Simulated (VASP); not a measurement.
# Cu3Pd in VASP: further runs

Runs on Cu3Pd. Level: PBEsol. Tasks: single point, relaxation of cell and atoms.

Program: VASP 6.6.1. These are calculated values, not measurements. Logs are shortened: lines on timing, memory, paths and dates and some standing lists are left out, and cuts for length are marked.

## 1. The cell of the first run

The typed cell holds 4 atoms: a = 3.654 Å, b = 3.654 Å, c = 3.654 Å, α = 90.00°, β = 90.00°, γ = 90.00°.

## 2. Single point, PBEsol

Input file INCAR:

```
SYSTEM = Cu3Pd
ALGO     = Fast           ! electronic algorithm
EDIFF    = 1E-6           ! SCF threshold, eV
ENCUT    = 520            ! plane-wave cutoff, eV
GGA      = PS             ! functional
ISIF     = 2              ! what is computed and relaxed
ISMEAR   = 0              ! smearing method
LASPH    = .TRUE.         ! aspherical terms in the spheres
LCHARG   = .FALSE.        ! write CHGCAR
LREAL    = .FALSE.        ! projectors in reciprocal space
LWAVE    = .FALSE.        ! write WAVECAR
NBANDS   = 30             ! bands
NELM     = 80             ! most SCF steps
PREC     = Accurate       ! precision mode
SIGMA    = 0.1            ! smearing width, eV
```

Input file KPOINTS:

```
k-points
0
G
  12 12 12
  0 0 0
```

Input file POSCAR:

```
Cu3Pd
1.0
    3.6539116972      0.0000000000      0.0000000000
    0.0000000000      3.6539116972      0.0000000000
    0.0000000000      0.0000000000      3.6535847636
Cu Pd
3 1
Direct
    0.0000000000      0.5000000000      0.5000000000
    0.5000000000      0.0000000000      0.5000000000
    0.5000000000      0.5000000000      0.0000000000
    0.0000000000      0.0000000000      0.0000000000
```

Potentials or basis: VASP PAW PBE potentials, release 64 (Cu, Pd).

Started as:

```bash
$ cat potpaw_PBE.64/Cu/POTCAR potpaw_PBE.64/Pd/POTCAR > POTCAR
$ mpirun -np 1 vasp_std > vasp.out
```

OUTCAR:

```text
SYSTEM = Cu3Pd
   EDIFF = 1E-6
   ENCUT = 520
   GGA = PS
   ISIF = 2
   ISMEAR = 0
   LASPH = .TRUE.
   LREAL = .FALSE.
   NELM = 80
   PREC = Accurate

 ion  position               nearest neighbor table
   1  0.000  0.500  0.500-   3 2.58   4 2.58   3 2.58   4 2.58   4 2.58   4 2.58   3 2.58   3 2.58
                             2 2.58   2 2.58   2 2.58   2 2.58
   2  0.500  0.000  0.500-   3 2.58   4 2.58   3 2.58   4 2.58   3 2.58   3 2.58   4 2.58   4 2.58
                             1 2.58   1 2.58   1 2.58   1 2.58
   3  0.500  0.500  0.000-   1 2.58   2 2.58   1 2.58   2 2.58   2 2.58   2 2.58   1 2.58   1 2.58
                             4 2.58   4 2.58   4 2.58   4 2.58
   4  0.000  0.000  0.000-   1 2.58   2 2.58   1 2.58   2 2.58   1 2.58   1 2.58   2 2.58   2 2.58
                             3 2.58   3 2.58   3 2.58   3 2.58

  LATTYP: Found a simple tetragonal cell.
 ALAT       =     3.6539116972
 C/A-ratio  =     0.9999105250

  Lattice vectors:

 A1 = (   3.6539116972,   0.0000000000,   0.0000000000)
 A2 = (   0.0000000000,   3.6539116972,   0.0000000000)
 A3 = (   0.0000000000,   0.0000000000,   3.6535847636)

Analysis of symmetry for initial positions (statically):
=====================================================================
 Subroutine PRICEL returns:
 Original cell was already a primitive cell.

 Routine SETGRP: Setting up the symmetry group for a
 simple tetragonal supercell.

 Subroutine GETGRP returns: Found 16 space group operations
 (whereof 16 operations were pure point group operations)
 out of a pool of 16 trial point group operations.

The static configuration has the point symmetry D_4h.

Analysis of symmetry for dynamics (positions and initial velocities):
=====================================================================
 Subroutine PRICEL returns:
 Original cell was already a primitive cell.

 Routine SETGRP: Setting up the symmetry group for a
 simple tetragonal supercell.

 Subroutine GETGRP returns: Found 16 space group operations
 (whereof 16 operations were pure point group operations)
 out of a pool of 16 trial point group operations.

The dynamic configuration has the point symmetry D_4h.

 Subroutine INISYM returns: Found 16 space group operations
 (whereof 16 operations are pure point group operations),
 and found     1 'primitive' translations

----------------------------------------------------------------------------------------

                                     Primitive cell

  volume of cell :      48.7793

  direct lattice vectors                    reciprocal lattice vectors
     3.653911697  0.000000000  0.000000000     0.273679301  0.000000000  0.000000000
     0.000000000  3.653911697  0.000000000     0.000000000  0.273679301  0.000000000
     0.000000000  0.000000000  3.653584764     0.000000000  0.000000000  0.273703791

  length of vectors
     3.653911697  3.653911697  3.653584764     0.273679301  0.273679301  0.273703791

  position of ions in fractional coordinates (direct lattice)
     0.000000000  0.500000000  0.500000000
     0.500000000  0.000000000  0.500000000
     0.500000000  0.500000000  0.000000000
     0.000000000  0.000000000  0.000000000

  ion indices of the primitive-cell ions
   primitive index   ion index
                 1           1
                 2           2
                 3           3
                 4           4

----------------------------------------------------------------------------------------

 KPOINTS: k-points

Automatic generation of k-mesh.
 Grid dimensions read from file:
 generate k-points for:   12   12   12

 Generating k-lattice:

  Cartesian coordinates                     Fractional coordinates (reciprocal lattice)
     0.022806608  0.000000000  0.000000000     0.083333333  0.000000000  0.000000000
     0.000000000  0.022806608  0.000000000     0.000000000  0.083333333  0.000000000
     0.000000000  0.000000000  0.022808649     0.000000000  0.000000000  0.083333333

  Length of vectors
     0.022806608  0.022806608  0.022808649

  Shift w.r.t. Gamma in fractional coordinates (k-lattice)
     0.000000000  0.000000000  0.000000000

 Subroutine IBZKPT returns following result:
 ===========================================

 Found    196 irreducible k-points:

 Following reciprocal coordinates:
            Coordinates               Weight
  0.000000  0.000000  0.000000      1.000000
  0.083333  0.000000  0.000000      4.000000
  0.166667  0.000000  0.000000      4.000000
  0.250000  0.000000  0.000000      4.000000
  0.333333  0.000000  0.000000      4.000000
  0.416667  0.000000  0.000000      4.000000
[... 16 lines left out ...]
  0.333333  0.333333  0.000000      4.000000
  0.416667  0.333333  0.000000      8.000000
 [... further k-points ...]
   k-points           NKPTS =    196   k-points in BZ     NKDIM =    196   number of bands    NBANDS=     30
   number of dos      NEDOS =    301   number of ions     NIONS =      4
   total plane-waves  NPLWV =  21952
   dimension x,y,z NGX =    28 NGY =   28 NGZ =   28
   dimension x,y,z NGXF=    56 NGYF=   56 NGZF=   56
   ions per type =               3   1
   NGX,Y,Z   is equivalent  to a cutoff of  12.74, 12.74, 12.74 a.u.
   NGXF,Y,Z  is equivalent  to a cutoff of  25.48, 25.48, 25.48 a.u.
 SYSTEM =  Cu3Pd
   PREC   = accura    normal or accurate (medium, high low for compatibility)
   ISTART =      0    job   : 0-new  1-cont  2-samecut
   ICHARG =      2    charge: 1-file 2-atom 10-const
   ISPIN  =      1    spin polarized calculation?
   LNONCOLLINEAR =      F non collinear calculations
   LSORBIT =      F    spin-orbit coupling
   LASPH  =      T    aspherical Exc in radial PAW
   ENCUT  =  520.0 eV  38.22 Ry    6.18 a.u.   6.79  6.79  6.79*2*pi/ulx,y,z
   NELM   =     80;   NELMIN=  2; NELMDL= -5     # of ELM steps
   EDIFF  = 0.1E-05   stopping-criterion for ELM
   LREAL  =      F    real-space projection
   EDIFFG = 0.1E-04   stopping-criterion for IOM
   NSW    =      0    number of steps for IOM
   IBRION =     -1    ionic relax: 0-MD 1-quasi-New 2-CG
   NFREE  =      0    steps in history (QN), initial steepest desc. (CG)
   ISIF   =      2    stress and relaxation
   ISYM   =      2    0-nonsym 1-usesym 2-fastsym
   POTIM  = 0.5000    time-step for ionic-motion
   TEBEG  =    0.0;   TEEND  =   0.0 temperature during run
   PSTRESS=    0.0 pullay stress
   NELECT =      43.0000    total number of electrons
   NUPDOWN=      -1.0000    fix difference up-down
   EMIN   =  10.00;   EMAX   =-10.00  energy-range for DOS
   EFERMI =   0.00;   METHOD = LEGACY
   ISMEAR =     0;   SIGMA  =   0.10  broadening in eV -4-tet -1-fermi 0-gaus
   EFERMI_NEDOS =   21; number of points for ismear=-14 and -15
   IALGO  =     68    algorithm
   IMIX   =      4    mixing-type and parameters
     AMIX     =   0.40;   BMIX     =  1.00
     AMIX_MAG =   1.60;   BMIX_MAG =  1.00
  volume/ion in A,a.u.               =      12.19        82.29
  Fermi-wavevector in a.u.,A,eV,Ry     =   1.569709  2.966320 33.524581  2.463987
  Thomas-Fermi vector in A             =   2.671551
   LORBIT       =      0    0 simple, 1 ext, 2 COOP (PROOUT), +10 PAW based schemes
   GGA     = PS    functional components
   LHFCALC =     F    Hartree Fock is set to
   AEXX    =    0.0000 exact exchange contribution
   IVDW    =     0    specifies the selected vdW correction
   LEPSILON=     F    determine dielectric tensor
   LRPA    =     F    only Hartree local field effects (RPA)
 non-spin polarized calculation
 RMM-DIIS sequential band-by-band and
 Gauss-broadening in eV      SIGMA  =   0.10
  energy-cutoff  :      520.00
  volume of cell :       48.78
 maximum number of plane-waves:      1357
 NGX is ok and might be reduce to    28
   NGX = 13   NGY = 13   NGZ = 13

 number of electron      43.0000051 magnetization

 Free energy of the ion-electron system (eV)
  ---------------------------------------------------
  ext. energy  EPLUGINS =         0.00000000
  ---------------------------------------------------
  free energy    TOTEN  =       -19.28536771 eV

  energy without entropy =      -19.27894942  energy(sigma->0) =      -19.28215856

 E-fermi :   8.2775     XC(G=0): -13.2017

 val. band max:        8.2742762135   @ k =   0.3333   0.0833   0.4167
 cond. band min:       8.2959318962   @ k =   0.5000   0.5000   0.2500
 fundamental gap:      0.0216556826
 Fermi energy:         8.2774745786

 k-point     1 :       0.0000    0.0000    0.0000
  band No.  band energies     occupation
      1      -0.5588      2.00000
      2       2.9669      2.00000
      3       2.9669      2.00000
      4       3.7347      2.00000
      5       3.7348      2.00000
      6       3.7348      2.00000
[... 22 lines left out ...]
     29      20.5660      0.00000
     30      20.5669      0.00000

 k-point     2 :       0.0833    0.0000    0.0000
  band No.  band energies     occupation
      1      -0.4724      2.00000
      2       3.0038      2.00000
      3       3.0087      2.00000
      4       3.7602      2.00000
      5       3.7648      2.00000
      6       3.7648      2.00000
[... 22 lines left out ...]
     29      20.4927      0.00000
     30      20.4939      0.00000

 k-point     3 :       0.1667    0.0000    0.0000
  band No.  band energies     occupation
      1      -0.2161      2.00000
      2       3.0951      2.00000
      3       3.1281      2.00000
      4       3.8346      2.00000
      5       3.8547      2.00000
      6       3.8548      2.00000
[... 22 lines left out ...]
     29      20.0327      0.00000
     30      20.0344      0.00000

 k-point     4 :       0.2500    0.0000    0.0000
  band No.  band energies     occupation
      1       0.2008      2.00000
      2       3.1707      2.00000
      3       3.3064      2.00000
      4       3.9516      2.00000
      5       4.0037      2.00000
      6       4.0038      2.00000
[... 616 lines left out ...]
     29      21.8936      0.00000
     30      22.0060      0.00000

 k-point    23 :       0.3333    0.3333    0.0000
  band No.  band energies     occupation
      1       1.8879      2.00000
      2       3.6402      2.00000
      3       3.9412      2.00000
      4       4.3328      2.00000
      5       4.3394      2.00000
      6       4.5303      2.00000
[... 22 lines left out ...]
     29      19.7883      0.00000
     30      21.1715      0.00000

 k-point    24 :       0.4167    0.3333    0.0000
  band No.  band energies     occupation
      1       2.4104      2.00000
      2       3.4824      2.00000
      3       4.0954      2.00000
      4       4.3716      2.00000
      5       4.4511      2.00000
      6       4.6252      2.00000
[... 22 lines left out ...]
     29      20.4183      0.00000
     30      21.2335      0.00000

 [... further k-points ...]

------------------------ aborting loop because EDIFF is reached ----------------------------------------

  FORCE on cell =-STRESS in cart. coord.  units (eV):
  Direction    XX          YY          ZZ          XY          YZ          ZX
  --------------------------------------------------------------------------------------
  -------------------------------------------------------------------------------------
  Total        0.1409864      0.1409864      0.1424507      0.0000000      0.0000000      0.0000000
  in kB        4.6307622      4.6307622      4.6788570      0.0000000      0.0000000      0.0000000
  external PRESSURE =       4.6467938 kB  Pullay stress =       0.0000000 kB

 VOLUME and BASIS-vectors are now :
 -----------------------------------------------------------------------------
  energy-cutoff  :      520.00
  volume of cell :       48.78
      direct lattice vectors                 reciprocal lattice vectors
     3.653911697  0.000000000  0.000000000     0.273679301  0.000000000  0.000000000
     0.000000000  3.653911697  0.000000000     0.000000000  0.273679301  0.000000000
     0.000000000  0.000000000  3.653584764     0.000000000  0.000000000  0.273703791

 POSITION                                       TOTAL-FORCE (eV/Angst)
 -----------------------------------------------------------------------------------
      0.00000      1.82696      1.82679         0.000000      0.000000      0.000000
      1.82696      0.00000      1.82679         0.000000      0.000000      0.000000
      1.82696      1.82696      0.00000         0.000000      0.000000      0.000000
      0.00000      0.00000      0.00000         0.000000      0.000000      0.000000
 -----------------------------------------------------------------------------------
    total drift:                                0.000000      0.000000      0.000000

  FREE ENERGIE OF THE ION-ELECTRON SYSTEM (eV)
  ---------------------------------------------------
  free  energy   TOTEN  =       -19.2853677101 eV

  energy  without entropy=      -19.2789494188  energy(sigma->0) =      -19.28215856
```

Run time: 8.7 min. Hardware: 1 thread of AMD EPYC 7R13, shared host; peak memory 0.35 GiB.

What came out:

```
Free energy            : -19.2854 eV
Pressure               : 0.5 GPa
Band gap on the k mesh : zero (an odd number of electrons rules out a gap without spin polarisation)
```

Levels at points of the mesh, in eV from the Fermi level:
```csv
k point,band 20,band 21,band 22,band 23,band 24,band 25
"(0.00, 0.00, 0.00)",-0.38,-0.38,2.07,2.07,2.07,8.47
"(0.50, 0.00, 0.00)",-1.19,-1.19,-0.41,7.11,7.11,7.32
"(0.50, 0.50, 0.00)",-1.61,0.06,0.06,1.17,1.30,9.48
"(0.00, 0.00, 0.50)",-1.19,-1.19,-0.41,7.11,7.11,7.32
"(0.50, 0.00, 0.50)",-1.61,0.06,0.06,1.17,1.30,9.47
"(0.50, 0.50, 0.50)",-0.74,-0.73,-0.21,-0.21,-0.21,5.09
```

Caveat: the PAW data sets were made with another functional, which shifts forces and pressure a little.

[end of part 1 of 2]

The gap in the log of VASP goes by the Fermi energy; the results here count the filled bands.